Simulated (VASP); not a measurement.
# ZrOs (Pmmm) in VASP: a series of runs, part 2 of 2

VASP 6.6.1. Earlier steps stand in the parts before.

## 3. Single point, PBEsol (strain -0.0300 x Voigt [1, -1, 0, 0, 0, 0], atoms carried along)

The input, INCAR:

```
SYSTEM = ZrOs
PREC = Accurate
ENCUT = 520
EDIFF = 1E-7
ISMEAR = 0
SIGMA = 0.15
LREAL = .FALSE.
LASPH = .TRUE.
NELM = 100
ALGO = Normal
ISIF = 2
LWAVE = .FALSE.
LCHARG = .FALSE.
GGA = PS
NBANDS = 17
```

The input, KPOINTS:

```
regular mesh
0
G
  14 14 14
  0 0 0
```

The input, POSCAR:

```
ZrOs
1.0
    3.1651100000      0.0000000000      0.0000000000
    0.0000000000      3.3608900000      0.0000000000
    0.0000000000      0.0000000000      3.2630000000
Zr Os
1 1
Direct
    0.5000000000      0.5000000000      0.5000000000
    0.0000000000      0.0000000000      0.0000000000
```

Potentials or basis: VASP PAW PBE potentials, release 64 (Zr_sv, Os).

Command:

```sh
> cat potpaw_PBE.64/Zr_sv/POTCAR potpaw_PBE.64/Os/POTCAR > POTCAR
> mpirun -np 1 vasp_std > vasp.out
```

OUTCAR:

```text
SYSTEM = ZrOs
   PREC = Accurate
   ENCUT = 520
   EDIFF = 1E-7
   ISMEAR = 0
   LREAL = .FALSE.
   LASPH = .TRUE.
   NELM = 100
   ISIF = 2
   GGA = PS

 ion  position               nearest neighbor table
   1  0.500  0.500  0.500-   2 2.83   2 2.83   2 2.83   2 2.83   2 2.83   2 2.83   2 2.83   2 2.83

   2  0.000  0.000  0.000-   1 2.83   1 2.83   1 2.83   1 2.83   1 2.83   1 2.83   1 2.83   1 2.83

  LATTYP: Found a simple orthorhombic cell.
 ALAT       =     3.1651100000
 B/A-ratio  =     1.0309278351
 C/A-ratio  =     1.0618556701

  Lattice vectors:

 A1 = (  -3.1651100000,   0.0000000000,   0.0000000000)
 A2 = (   0.0000000000,   0.0000000000,   3.2630000000)
 A3 = (   0.0000000000,   3.3608900000,   0.0000000000)

Analysis of symmetry for initial positions (statically):
=====================================================================
 Subroutine PRICEL returns:
 Original cell was already a primitive cell.

 Routine SETGRP: Setting up the symmetry group for a
 simple orthorhombic supercell.

 Subroutine GETGRP returns: Found  8 space group operations
 (whereof  8 operations were pure point group operations)
 out of a pool of  8 trial point group operations.

The static configuration has the point symmetry D_2h.

Analysis of symmetry for dynamics (positions and initial velocities):
=====================================================================
 Subroutine PRICEL returns:
 Original cell was already a primitive cell.

 Routine SETGRP: Setting up the symmetry group for a
 simple orthorhombic supercell.

 Subroutine GETGRP returns: Found  8 space group operations
 (whereof  8 operations were pure point group operations)
 out of a pool of  8 trial point group operations.

The dynamic configuration has the point symmetry D_2h.

 Subroutine INISYM returns: Found  8 space group operations
 (whereof  8 operations are pure point group operations),
 and found     1 'primitive' translations

----------------------------------------------------------------------------------------

                                     Primitive cell

  volume of cell :      34.7104

  direct lattice vectors                    reciprocal lattice vectors
     3.165110000  0.000000000  0.000000000     0.315944785  0.000000000  0.000000000
     0.000000000  3.360890000  0.000000000     0.000000000  0.297540235  0.000000000
     0.000000000  0.000000000  3.263000000     0.000000000  0.000000000  0.306466442

  length of vectors
     3.165110000  3.360890000  3.263000000     0.315944785  0.297540235  0.306466442

  position of ions in fractional coordinates (direct lattice)
     0.500000000  0.500000000  0.500000000
     0.000000000  0.000000000  0.000000000

  ion indices of the primitive-cell ions
   primitive index   ion index
                 1           1
                 2           2

----------------------------------------------------------------------------------------

 KPOINTS: regular mesh

Automatic generation of k-mesh.
 Grid dimensions read from file:
 generate k-points for:   14   14   14

 Generating k-lattice:

  Cartesian coordinates                     Fractional coordinates (reciprocal lattice)
     0.022567485  0.000000000  0.000000000     0.071428571  0.000000000  0.000000000
     0.000000000  0.021252874  0.000000000     0.000000000  0.071428571  0.000000000
     0.000000000  0.000000000  0.021890460     0.000000000  0.000000000  0.071428571

  Length of vectors
     0.022567485  0.021252874  0.021890460

  Shift w.r.t. Gamma in fractional coordinates (k-lattice)
     0.000000000  0.000000000  0.000000000

 Subroutine IBZKPT returns following result:
 ===========================================

 Found    512 irreducible k-points:

 Following reciprocal coordinates:
            Coordinates               Weight
  0.000000  0.000000  0.000000      1.000000
  0.071429  0.000000  0.000000      2.000000
  0.142857  0.000000  0.000000      2.000000
  0.214286  0.000000  0.000000      2.000000
  0.285714  0.000000  0.000000      2.000000
  0.357143  0.000000  0.000000      2.000000
[... 16 lines left out ...]
  0.428571  0.142857  0.000000      4.000000
  0.500000  0.142857  0.000000      2.000000
 [... further k-points ...]
   k-points           NKPTS =    512   k-points in BZ     NKDIM =    512   number of bands    NBANDS=     17
   number of dos      NEDOS =    301   number of ions     NIONS =      2
   total plane-waves  NPLWV =  16128
   dimension x,y,z NGX =    24 NGY =   28 NGZ =   24
   dimension x,y,z NGXF=    48 NGYF=   56 NGZF=   48
   ions per type =               1   1
   NGX,Y,Z   is equivalent  to a cutoff of  12.61, 13.85, 12.23 a.u.
   NGXF,Y,Z  is equivalent  to a cutoff of  25.21, 27.70, 24.46 a.u.
 SYSTEM =  ZrOs
   PREC   = accura    normal or accurate (medium, high low for compatibility)
   ISTART =      0    job   : 0-new  1-cont  2-samecut
   ICHARG =      2    charge: 1-file 2-atom 10-const
   ISPIN  =      1    spin polarized calculation?
   LNONCOLLINEAR =      F non collinear calculations
   LSORBIT =      F    spin-orbit coupling
   LASPH  =      T    aspherical Exc in radial PAW
   ENCUT  =  520.0 eV  38.22 Ry    6.18 a.u.   5.89  6.25  6.07*2*pi/ulx,y,z
   NELM   =    100;   NELMIN=  2; NELMDL= -5     # of ELM steps
   EDIFF  = 0.1E-06   stopping-criterion for ELM
   LREAL  =      F    real-space projection
   EDIFFG = 0.1E-05   stopping-criterion for IOM
   NSW    =      0    number of steps for IOM
   IBRION =     -1    ionic relax: 0-MD 1-quasi-New 2-CG
   NFREE  =      0    steps in history (QN), initial steepest desc. (CG)
   ISIF   =      2    stress and relaxation
   ISYM   =      2    0-nonsym 1-usesym 2-fastsym
   POTIM  = 0.5000    time-step for ionic-motion
   TEBEG  =    0.0;   TEEND  =   0.0 temperature during run
   PSTRESS=    0.0 pullay stress
   NELECT =      20.0000    total number of electrons
   NUPDOWN=      -1.0000    fix difference up-down
   EMIN   =  10.00;   EMAX   =-10.00  energy-range for DOS
   EFERMI =   0.00;   METHOD = LEGACY
   ISMEAR =     0;   SIGMA  =   0.15  broadening in eV -4-tet -1-fermi 0-gaus
   EFERMI_NEDOS =   21; number of points for ismear=-14 and -15
   IALGO  =     38    algorithm
   IMIX   =      4    mixing-type and parameters
     AMIX     =   0.40;   BMIX     =  1.00
     AMIX_MAG =   1.60;   BMIX_MAG =  1.00
  volume/ion in A,a.u.               =      17.36       117.12
  Fermi-wavevector in a.u.,A,eV,Ry     =   1.362275  2.574326 25.249597  1.855793
  Thomas-Fermi vector in A             =   2.488779
   LORBIT       =      0    0 simple, 1 ext, 2 COOP (PROOUT), +10 PAW based schemes
   GGA     = PS    functional components
   LHFCALC =     F    Hartree Fock is set to
   AEXX    =    0.0000 exact exchange contribution
   IVDW    =     0    specifies the selected vdW correction
   LEPSILON=     F    determine dielectric tensor
   LRPA    =     F    only Hartree local field effects (RPA)
 non-spin polarized calculation
 Gauss-broadening in eV      SIGMA  =   0.15
  energy-cutoff  :      520.00
  volume of cell :       34.71
 maximum number of plane-waves:       950
 NGX is ok and might be reduce to    24
   NGX = 11   NGY = 13   NGZ = 13

 number of electron      20.0000000 magnetization

 Free energy of the ion-electron system (eV)
  ---------------------------------------------------
  ext. energy  EPLUGINS =         0.00000000
  ---------------------------------------------------
  free energy    TOTEN  =       -22.36869768 eV

  energy without entropy =      -22.36304341  energy(sigma->0) =      -22.36587054

 E-fermi :   9.6572     XC(G=0): -12.7675

 val. band max:        9.6517785520   @ k =   0.4286   0.4286   0.0000
 cond. band min:       9.6582375019   @ k =   0.0714   0.3571   0.5000
 fundamental gap:      0.0064589500
 Fermi energy:         9.6571787502

 k-point     1 :       0.0000    0.0000    0.0000
  band No.  band energies     occupation
      1     -38.9518      2.00000
      2     -16.8780      2.00000
      3     -16.8394      2.00000
      4     -16.7849      2.00000
      5       1.6967      2.00000
      6       4.4321      2.00000
[... 9 lines left out ...]
     16      17.0316      0.00000
     17      17.7671      0.00000
[... 441 lines left out ...]
 k-point    24 :       0.5000    0.1429    0.0000
  band No.  band energies     occupation
      1     -38.8836      2.00000
      2     -17.4328      2.00000
      3     -16.9041      2.00000
      4     -16.7938      2.00000
      5       5.0169      2.00000
      6       5.9281      2.00000
[... 9 lines left out ...]
     16      15.9958      0.00000
     17      22.3567      0.00000

 [... further k-points ...]
[... 5 lines left out ...]
  --------------------------------------------------------------------------------------
  -------------------------------------------------------------------------------------
  Total        1.0466673     -2.1371335     -0.7300435      0.0000000      0.0000000     -0.0000000
  in kB       48.3124490    -98.6465869    -33.6976135      0.0000000      0.0000000     -0.0000000
  external PRESSURE =     -28.0105838 kB  Pullay stress =       0.0000000 kB

 VOLUME and BASIS-vectors are now :
 -----------------------------------------------------------------------------
  energy-cutoff  :      520.00
  volume of cell :       34.71
      direct lattice vectors                 reciprocal lattice vectors
     3.165110000  0.000000000  0.000000000     0.315944785  0.000000000  0.000000000
     0.000000000  3.360890000  0.000000000     0.000000000  0.297540235  0.000000000
     0.000000000  0.000000000  3.263000000     0.000000000  0.000000000  0.306466442

 POSITION                                       TOTAL-FORCE (eV/Angst)
 -----------------------------------------------------------------------------------
      1.58255      1.68044      1.63150         0.000000      0.000000      0.000000
      0.00000      0.00000      0.00000         0.000000      0.000000      0.000000
 -----------------------------------------------------------------------------------
    total drift:                                0.000000     -0.000000     -0.000000

  FREE ENERGIE OF THE ION-ELECTRON SYSTEM (eV)
  ---------------------------------------------------
  free  energy   TOTEN  =       -22.3686976805 eV

  energy  without entropy=      -22.3630434057  energy(sigma->0) =      -22.36587054
```

OSZICAR:

```text
N       E                     dE             d eps       ncg     rms          rms(c)
DAV:   1     0.148285785924E+03    0.14829E+03   -0.10586E+04 18216   0.115E+03
DAV:   2    -0.139408990033E+02   -0.16223E+03   -0.15478E+03 19339   0.348E+02
DAV:   3    -0.231037726126E+02   -0.91629E+01   -0.90289E+01 29100   0.683E+01
DAV:   4    -0.234049256559E+02   -0.30115E+00   -0.30038E+00 20429   0.853E+00
DAV:   5    -0.234121476359E+02   -0.72220E-02   -0.72194E-02 25889   0.125E+00    0.200E+01
DAV:   6    -0.225948318106E+02    0.81732E+00   -0.11310E+00 18765   0.797E+00    0.828E+00
DAV:   7    -0.224069267434E+02    0.18791E+00   -0.71574E-01 21728   0.602E+00    0.227E+00
DAV:   8    -0.223697293629E+02    0.37197E-01   -0.18442E-01 23501   0.292E+00    0.831E-01
DAV:   9    -0.223686470297E+02    0.10823E-02   -0.13843E-02 19795   0.109E+00    0.814E-02
DAV:  10    -0.223686857891E+02   -0.38759E-04   -0.32292E-04 25087   0.143E-01    0.404E-02
DAV:  11    -0.223686975788E+02   -0.11790E-04   -0.24621E-05 26777   0.398E-02    0.747E-03
DAV:  12    -0.223686979712E+02   -0.39245E-06   -0.16473E-06 22609   0.109E-02    0.275E-03
DAV:  13    -0.223686977107E+02    0.26056E-06   -0.11792E-07 14421   0.258E-03    0.509E-04
DAV:  14    -0.223686976805E+02    0.30140E-07   -0.88598E-09  9825   0.743E-04
   1 F= -.22368698E+02 E0= -.22365871E+02  d E =-.565427E-02
```

stdout:

```text
POSCAR found type information on POSCAR ZrOs
 POSCAR found :  2 types and       2 ions
 scaLAPACK will be used
 -----------------------------------------------------------------------------
|                                                                             |
|                                                                             |
|     You enforced a specific xc type in the INCAR file but a different       |
|     I HOPE YOU KNOW WHAT YOU ARE DOING!                                     |
|                                                                             |
 -----------------------------------------------------------------------------

 LDA part: xc-table for (Slater+PW92), standard interpolation
 POSCAR, INCAR and KPOINTS ok, starting setup
 FFT: planning ... GRIDC
 FFT: planning ... GRID_SOFT
 FFT: planning ... GRID
 WAVECAR not read
 entering main loop
```

Run time: 83 s. Hardware: 1 thread of Intel Xeon 6975P-C (Granite Rapids), shared host; peak memory 0.41 GiB.

Results:

```
Free energy            : -22.3687 eV
Pressure               : -2.8 GPa
Band gap on the k mesh : none (metal or under the smearing width)
```

Caveat: the PAW data sets were made with another functional, which shifts forces and pressure a little. Spin-orbit coupling is left out, which matters for the levels of Os.

## 4. Single point, PBEsol (strain +0.0150 x Voigt [1, -1, 0, 0, 0, 0], atoms carried along)

The input, INCAR:

```
SYSTEM = ZrOs
PREC = Accurate
ENCUT = 520
EDIFF = 1E-7
ISMEAR = 0
SIGMA = 0.15
LREAL = .False.
LASPH = .True.
NELM = 100
ALGO = Normal
ISIF = 2
LWAVE = .False.
LCHARG = .True.
GGA = PS
LELF = .True.
LVHAR = .True.
NBANDS = 17
```

The input, KPOINTS:

```
regular mesh
0
Gamma
  14 14 14
  0 0 0
```

The input, POSCAR:

```
ZrOs
1.0
    3.3119450000      0.0000000000      0.0000000000
    0.0000000000      3.2140550000      0.0000000000
    0.0000000000      0.0000000000      3.2630000000
Zr Os
1 1
Direct
    0.5000000000      0.5000000000      0.5000000000
    0.0000000000      0.0000000000      0.0000000000
```

Command:

```sh
> cat potpaw_PBE.64/Zr_sv/POTCAR potpaw_PBE.64/Os/POTCAR > POTCAR
> mpirun -np 1 vasp_std > vasp.out
```

Wall time 92 s (1 thread of Intel Xeon 6975P-C (Granite Rapids), shared host); peak memory 0.41 GiB.

Results (log left out):

```
Free energy            : -22.4053 eV
Pressure               : -3.1 GPa
Band gap on the k mesh : none (metal or under the smearing width)
```

Stress tensor (GPa, compression positive):
```
-6.91  0.00  0.00
 0.00  0.88  0.00
 0.00  0.00 -3.16
```

Levels at points of the mesh, in eV from the Fermi level:
```tsv
k point	band 8	band 9	band 10	band 11	band 12	band 13
(0.00, 0.00, 0.00)	-1.70	-1.55	-1.40	1.97	2.34	5.22
(0.50, 0.00, 0.00)	-1.62	-1.52	-1.17	-0.57	0.77	1.06
(0.00, 0.50, 0.00)	-1.76	-1.66	-1.02	-0.74	0.79	0.95
(0.50, 0.50, 0.00)	-3.27	0.32	0.82	1.22	1.25	2.82
(0.00, 0.00, 0.50)	-1.74	-1.53	-1.10	-0.65	0.84	1.05
(0.50, 0.00, 0.50)	-3.11	0.29	0.54	1.12	1.14	2.57
(0.00, 0.50, 0.50)	-3.44	0.57	0.87	1.33	1.35	3.09
(0.50, 0.50, 0.50)	-2.23	-2.12	-2.02	0.51	0.72	3.93
```

Caveat: the PAW data sets were made with another functional, which shifts forces and pressure a little. The run has no spin-orbit coupling, so splittings on Os are missing.

## 5. Overview

| cell | gap on the mesh (eV) | pressure (GPa) |
| --- | --- | --- |
| strain -0.0600 x Voigt [1, -1, 0, 0, 0, 0], atoms carried along | none | -1.8 |
| strain -0.0300 x Voigt [1, -1, 0, 0, 0, 0], atoms carried along | none | -2.8 |
| strain +0.0150 x Voigt [1, -1, 0, 0, 0, 0], atoms carried along | none | -3.1 |

Alike in all rows: task single point; level PBEsol; potentials or basis VASP PAW PBE potentials, release 64 (Zr_sv, Os); no spin polarisation; k mesh 14 × 14 × 14; cutoff (eV) 520; smearing gaussian 0.15 eV.

Caveats: the PAW data sets were made with another functional, which shifts forces and pressure a little.

Total energies depend on the potentials used, so only differences within one code and one set of settings carry meaning.
